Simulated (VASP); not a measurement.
# YSe (Fm-3m) in VASP: single point with PBEsol

Aim: the single point of YSe with PBEsol.

All numbers are computed with VASP 6.6.1; they aren't measurements. Logs are shortened: lines on timing, memory, paths and dates and some standing lists are left out, and cuts for length are marked.

## Step 1: The cell of the first run

The structure is cubic, space group Fm-3m (No. 225). The conventional cell has a = 5.691 Å, b = 5.691 Å, c = 5.691 Å, α = 90.00°, β = 90.00°, γ = 90.00°. Y (site symmetry m-3m) is surrounded by 6 Se at 2.85 Å. Se (site symmetry m-3m) has 6 Y at 2.85 Å as nearest neighbours.

## Step 2: Single point, PBEsol (cell and atoms relaxed by PAW)

Contents of INCAR:

```
SYSTEM = YSe
ALGO = Normal ; EDIFF = 1E-6
ENCUT = 520 ; GGA = PS
ISIF = 2 ; ISMEAR = -1
LASPH = .True. ; LCHARG = .True.
LELF = .True. ; LREAL = .False.
LVHAR = .True. ; LWAVE = .False.
NBANDS = 16 ; NELM = 60
PREC = Accurate ; SIGMA = 0.05
```

Contents of KPOINTS:

```
k-points
0
Gamma
  14 14 14
  0 0 0
```

Contents of POSCAR:

```
YSe
1.0
    0.0000000000      2.8453251946      2.8453251946
    2.8453251946      0.0000000000      2.8453251946
    2.8453251946      2.8453251946      0.0000000000
Y Se
1 1
Direct
    0.5000000000      0.5000000000      0.5000000000
    0.0000000000      0.0000000000      0.0000000000
```

Potentials or basis: VASP PAW PBE potentials, release 64 (Y_sv, Se).

The run is started by

```sh
> cat potpaw_PBE.64/Y_sv/POTCAR potpaw_PBE.64/Se/POTCAR > POTCAR
> mpirun -np 1 vasp_std > vasp.out
```

OUTCAR:

```text
SYSTEM = YSe
   EDIFF = 1E-6
   ENCUT = 520
   GGA = PS
   ISIF = 2
   ISMEAR = -1
   LASPH = .True.
   LREAL = .False.
   NELM = 60
   PREC = Accurate

 ion  position               nearest neighbor table
   1  0.500  0.500  0.500-   2 2.85   2 2.85   2 2.85   2 2.85   2 2.85   2 2.85
   2  0.000  0.000  0.000-   1 2.85   1 2.85   1 2.85   1 2.85   1 2.85   1 2.85

  LATTYP: Found a face centered cubic cell.
 ALAT       =     5.6906503892

  Lattice vectors:

 A1 = (   0.0000000000,   2.8453251946,   2.8453251946)
 A2 = (   2.8453251946,   0.0000000000,   2.8453251946)
 A3 = (   2.8453251946,   2.8453251946,   0.0000000000)

Analysis of symmetry for initial positions (statically):
=====================================================================
 Subroutine PRICEL returns:
 Original cell was already a primitive cell.

 Routine SETGRP: Setting up the symmetry group for a
 face centered cubic supercell.

 Subroutine GETGRP returns: Found 48 space group operations
 (whereof 48 operations were pure point group operations)
 out of a pool of 48 trial point group operations.

The static configuration has the point symmetry O_h .

Analysis of symmetry for dynamics (positions and initial velocities):
=====================================================================
 Subroutine PRICEL returns:
 Original cell was already a primitive cell.

 Routine SETGRP: Setting up the symmetry group for a
 face centered cubic supercell.

 Subroutine GETGRP returns: Found 48 space group operations
 (whereof 48 operations were pure point group operations)
 out of a pool of 48 trial point group operations.

The dynamic configuration has the point symmetry O_h .

 Subroutine INISYM returns: Found 48 space group operations
 (whereof 48 operations are pure point group operations),
 and found     1 'primitive' translations

----------------------------------------------------------------------------------------

                                     Primitive cell

  volume of cell :      46.0708

  direct lattice vectors                    reciprocal lattice vectors
     0.000000000  2.845325195  2.845325195    -0.175726838  0.175726838  0.175726838
     2.845325195  0.000000000  2.845325195     0.175726838 -0.175726838  0.175726838
     2.845325195  2.845325195  0.000000000     0.175726838  0.175726838 -0.175726838

  length of vectors
     4.023897480  4.023897480  4.023897480     0.304367812  0.304367812  0.304367812

  position of ions in fractional coordinates (direct lattice)
     0.500000000  0.500000000  0.500000000
     0.000000000  0.000000000  0.000000000

  ion indices of the primitive-cell ions
   primitive index   ion index
                 1           1
                 2           2

----------------------------------------------------------------------------------------

 KPOINTS: k-points

Automatic generation of k-mesh.
 Grid dimensions read from file:
 generate k-points for:   14   14   14

 Generating k-lattice:

  Cartesian coordinates                     Fractional coordinates (reciprocal lattice)
    -0.012551917  0.012551917  0.012551917     0.071428571  0.000000000  0.000000000
     0.012551917 -0.012551917  0.012551917     0.000000000  0.071428571  0.000000000
     0.012551917  0.012551917 -0.012551917     0.000000000  0.000000000  0.071428571

  Length of vectors
     0.021740558  0.021740558  0.021740558

  Shift w.r.t. Gamma in fractional coordinates (k-lattice)
     0.000000000  0.000000000  0.000000000

 Subroutine IBZKPT returns following result:
 ===========================================

 Found    104 irreducible k-points:

 Following reciprocal coordinates:
            Coordinates               Weight
  0.000000  0.000000  0.000000      1.000000
  0.071429  0.000000  0.000000      8.000000
  0.142857  0.000000  0.000000      8.000000
  0.214286  0.000000  0.000000      8.000000
  0.285714  0.000000  0.000000      8.000000
  0.357143  0.000000  0.000000      8.000000
[... 16 lines left out ...]
  0.214286  0.142857  0.000000     24.000000
  0.285714  0.142857  0.000000     24.000000
 [... further k-points ...]
   k-points           NKPTS =    104   k-points in BZ     NKDIM =    104   number of bands    NBANDS=     16
   number of dos      NEDOS =    301   number of ions     NIONS =      2
   total plane-waves  NPLWV =  27000
   dimension x,y,z NGX =    30 NGY =   30 NGZ =   30
   dimension x,y,z NGXF=    60 NGYF=   60 NGZF=   60
   ions per type =               1   1
   NGX,Y,Z   is equivalent  to a cutoff of  12.39, 12.39, 12.39 a.u.
   NGXF,Y,Z  is equivalent  to a cutoff of  24.79, 24.79, 24.79 a.u.
 SYSTEM =  YSe
   PREC   = accura    normal or accurate (medium, high low for compatibility)
   ISTART =      0    job   : 0-new  1-cont  2-samecut
   ICHARG =      2    charge: 1-file 2-atom 10-const
   ISPIN  =      1    spin polarized calculation?
   LNONCOLLINEAR =      F non collinear calculations
   LSORBIT =      F    spin-orbit coupling
   LASPH  =      T    aspherical Exc in radial PAW
   ENCUT  =  520.0 eV  38.22 Ry    6.18 a.u.   7.48  7.48  7.48*2*pi/ulx,y,z
   NELM   =     60;   NELMIN=  2; NELMDL= -5     # of ELM steps
   EDIFF  = 0.1E-05   stopping-criterion for ELM
   LREAL  =      F    real-space projection
[... 7 lines left out ...]
   TEBEG  =    0.0;   TEEND  =   0.0 temperature during run
   PSTRESS=    0.0 pullay stress
   NELECT =      17.0000    total number of electrons
   NUPDOWN=      -1.0000    fix difference up-down
   EMIN   =  10.00;   EMAX   =-10.00  energy-range for DOS
   EFERMI =   0.00;   METHOD = LEGACY
   ISMEAR =    -1;   SIGMA  =   0.05  broadening in eV -4-tet -1-fermi 0-gaus
   EFERMI_NEDOS =   21; number of points for ismear=-14 and -15
   IALGO  =     38    algorithm
   IMIX   =      4    mixing-type and parameters
     AMIX     =   0.40;   BMIX     =  1.00
     AMIX_MAG =   1.60;   BMIX_MAG =  1.00
  volume/ion in A,a.u.               =      23.04       155.45
  Fermi-wavevector in a.u.,A,eV,Ry     =   1.174219  2.218953 18.759591  1.378791
  Thomas-Fermi vector in A             =   2.310620
   LORBIT       =      0    0 simple, 1 ext, 2 COOP (PROOUT), +10 PAW based schemes
   GGA     = PS    functional components
   LHFCALC =     F    Hartree Fock is set to
   AEXX    =    0.0000 exact exchange contribution
   IVDW    =     0    specifies the selected vdW correction
   LEPSILON=     F    determine dielectric tensor
   LRPA    =     F    only Hartree local field effects (RPA)
 non-spin polarized calculation
  energy-cutoff  :      520.00
  volume of cell :       46.07
 maximum number of plane-waves:      1267
 NGX is ok and might be reduce to    30
   NGX = 15   NGY = 15   NGZ = 15

 number of electron      17.0000002 magnetization

 Free energy of the ion-electron system (eV)
  ---------------------------------------------------
  ext. energy  EPLUGINS =         0.00000000
  ---------------------------------------------------
  free energy    TOTEN  =       -14.38886546 eV

  energy without entropy =      -14.37940331  energy(sigma->0) =      -14.38413438

 E-fermi :   6.0414     XC(G=0): -10.4590

 val. band max:        6.0414117444   @ k =   0.3571   0.1429   0.0714
 cond. band min:       6.0467472495   @ k =   0.5000   0.2857   0.1429
 fundamental gap:      0.0053355052
 Fermi energy:         6.0414352796

 k-point     1 :       0.0000    0.0000    0.0000
  band No.  band energies     occupation
      1     -37.4218      2.00000
      2     -17.4148      2.00000
      3     -17.4148      2.00000
      4     -17.4148      2.00000
      5      -9.1788      2.00000
      6       3.0745      2.00000
[... 8 lines left out ...]
     15      12.1975      0.00000
     16      18.3211      0.00000

 k-point     2 :       0.0714    0.0000    0.0000
  band No.  band energies     occupation
      1     -37.4208      2.00000
      2     -17.4317      2.00000
      3     -17.4158      2.00000
      4     -17.4158      2.00000
      5      -9.1277      2.00000
      6       2.7011      2.00000
[... 8 lines left out ...]
     15      12.4181      0.00000
     16      17.5266      0.00000

 k-point     3 :       0.1429    0.0000    0.0000
  band No.  band energies     occupation
      1     -37.4183      2.00000
      2     -17.4786      2.00000
      3     -17.4185      2.00000
      4     -17.4185      2.00000
      5      -8.9824      2.00000
      6       1.9083      2.00000
[... 8 lines left out ...]
     15      12.9926      0.00000
     16      16.3130      0.00000

 k-point     4 :       0.2143    0.0000    0.0000
  band No.  band energies     occupation
      1     -37.4145      2.00000
      2     -17.5447      2.00000
      3     -17.4224      2.00000
      4     -17.4224      2.00000
      5      -8.7656      2.00000
      6       1.0481      2.00000
[... 8 lines left out ...]
     15      13.4869      0.00000
     16      15.6422      0.00000
[... 324 lines left out ...]
 k-point    22 :       0.1429    0.1429    0.0000
  band No.  band energies     occupation
      1     -37.4171      2.00000
      2     -17.4731      2.00000
      3     -17.4316      2.00000
      4     -17.4316      2.00000
      5      -8.9409      2.00000
      6       1.4364      2.00000
[... 8 lines left out ...]
     15      13.2698      0.00000
     16      16.2516      0.00000

 k-point    23 :       0.2143    0.1429    0.0000
  band No.  band energies     occupation
      1     -37.4143      2.00000
      2     -17.5137      2.00000
      3     -17.4394      2.00000
      4     -17.4358      2.00000
      5      -8.8071      2.00000
      6       0.9490      2.00000
[... 8 lines left out ...]
     15      13.8033      0.00000
     16      15.0465      0.00000

 k-point    24 :       0.2857    0.1429    0.0000
  band No.  band energies     occupation
      1     -37.4107      2.00000
      2     -17.5707      2.00000
      3     -17.4459      2.00000
      4     -17.4398      2.00000
      5      -8.6245      2.00000
      6       0.4733      2.00000
[... 8 lines left out ...]
     15      13.6152      0.00000
     16      14.5408      0.00000

 [... further k-points ...]

------------------------ aborting loop because EDIFF is reached ----------------------------------------

  FORCE on cell =-STRESS in cart. coord.  units (eV):
  Direction    XX          YY          ZZ          XY          YZ          ZX
  --------------------------------------------------------------------------------------
  -------------------------------------------------------------------------------------
  Total        0.0181445      0.0181445      0.0181445     -0.0000000      0.0000000      0.0000000
  in kB        0.6310020      0.6310020      0.6310020     -0.0000000      0.0000000      0.0000000
  external PRESSURE =       0.6310020 kB  Pullay stress =       0.0000000 kB

 VOLUME and BASIS-vectors are now :
 -----------------------------------------------------------------------------
  energy-cutoff  :      520.00
  volume of cell :       46.07
      direct lattice vectors                 reciprocal lattice vectors
     0.000000000  2.845325195  2.845325195    -0.175726838  0.175726838  0.175726838
     2.845325195  0.000000000  2.845325195     0.175726838 -0.175726838  0.175726838
     2.845325195  2.845325195  0.000000000     0.175726838  0.175726838 -0.175726838

 POSITION                                       TOTAL-FORCE (eV/Angst)
 -----------------------------------------------------------------------------------
      2.84533      2.84533      2.84533        -0.000000     -0.000000     -0.000000
      0.00000      0.00000      0.00000         0.000000      0.000000      0.000000
 -----------------------------------------------------------------------------------
    total drift:                                0.000000     -0.000000      0.000000

  FREE ENERGIE OF THE ION-ELECTRON SYSTEM (eV)
  ---------------------------------------------------
  free  energy   TOTEN  =       -14.3888654552 eV

  energy  without entropy=      -14.3794033122  energy(sigma->0) =      -14.38413438
```

It took 54 s on 1 thread of Intel Xeon Platinum 8488C (Sapphire Rapids), shared host; peak memory 0.24 GiB.

What came out:

```
Free energy            : -14.3889 eV
Pressure               : 0.1 GPa
Band gap on the k mesh : none (metal or under the smearing width)
```

Caveat: the PAW data sets were made with another functional, which shifts forces and pressure a little.
